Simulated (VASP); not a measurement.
Write the native input for VASP 6.6.1 that does the following.

* Task: single point
* Functional: LDA
* Potentials or basis: VASP PAW PBE potentials, release 64 (Lu, Se)
* Cutoff: 520 eV
* k mesh: 6 × 6 × 6
* Occupations: fermi-dirac, width 0.02 eV
* Spin: no spin polarisation
* Dipole correction: no
* Further INCAR settings: ALGO = Normal; EDIFF = 1e-06; NBANDS = 22

The structure of LuSe lies in POSCAR:

```
LuSe
1.0
    0.0000000000      2.7477027463      2.7477027463
    2.7477027463      0.0000000000      2.7477027463
    2.7477027463      2.7477027463      0.0000000000
Lu Se
1 1
Direct
    0.0000000000      0.0000000000      0.0000000000
    0.5000000000      0.5000000000      0.5000000000
```

These files were run (other wordings do the same):

INCAR

```
SYSTEM = LuSe
ALGO     = Normal         ! electronic algorithm
EDIFF    = 1E-6           ! SCF threshold, eV
ENCUT    = 520            ! plane-wave cutoff, eV
GGA      = CA             ! functional
ISIF     = 2              ! what is computed and relaxed
ISMEAR   = -1             ! smearing method
LASPH    = .TRUE.         ! aspherical terms in the spheres
LCHARG   = .TRUE.         ! write CHGCAR
LELF     = .TRUE.         ! ELF
LREAL    = .FALSE.        ! projectors in reciprocal space
LVHAR    = .TRUE.       
LWAVE    = .FALSE.        ! write WAVECAR
NBANDS   = 22             ! bands
NELM     = 60             ! most SCF steps
PREC     = Accurate       ! precision mode
SIGMA    = 0.02           ! smearing width, eV
```

KPOINTS

```
k-points
0
G
  6 6 6
  0 0 0
```

Potentials or basis: VASP PAW PBE potentials, release 64 (Lu, Se).

Command:

```bash
$ cat potpaw_PBE.64/Lu/POTCAR potpaw_PBE.64/Se/POTCAR > POTCAR
$ mpirun -np 1 vasp_std > vasp.out
```

Results of the run:

```yaml
Pressure: 0.8 GPa
```

Caveat: the PAW data sets were made with another functional, which shifts forces and pressure a little.

Wall time 16 s on 1 thread of Intel(R) Xeon(R) Platinum 8488C (Sapphire Rapids), with other jobs on the host, peak memory 0.16 GiB.
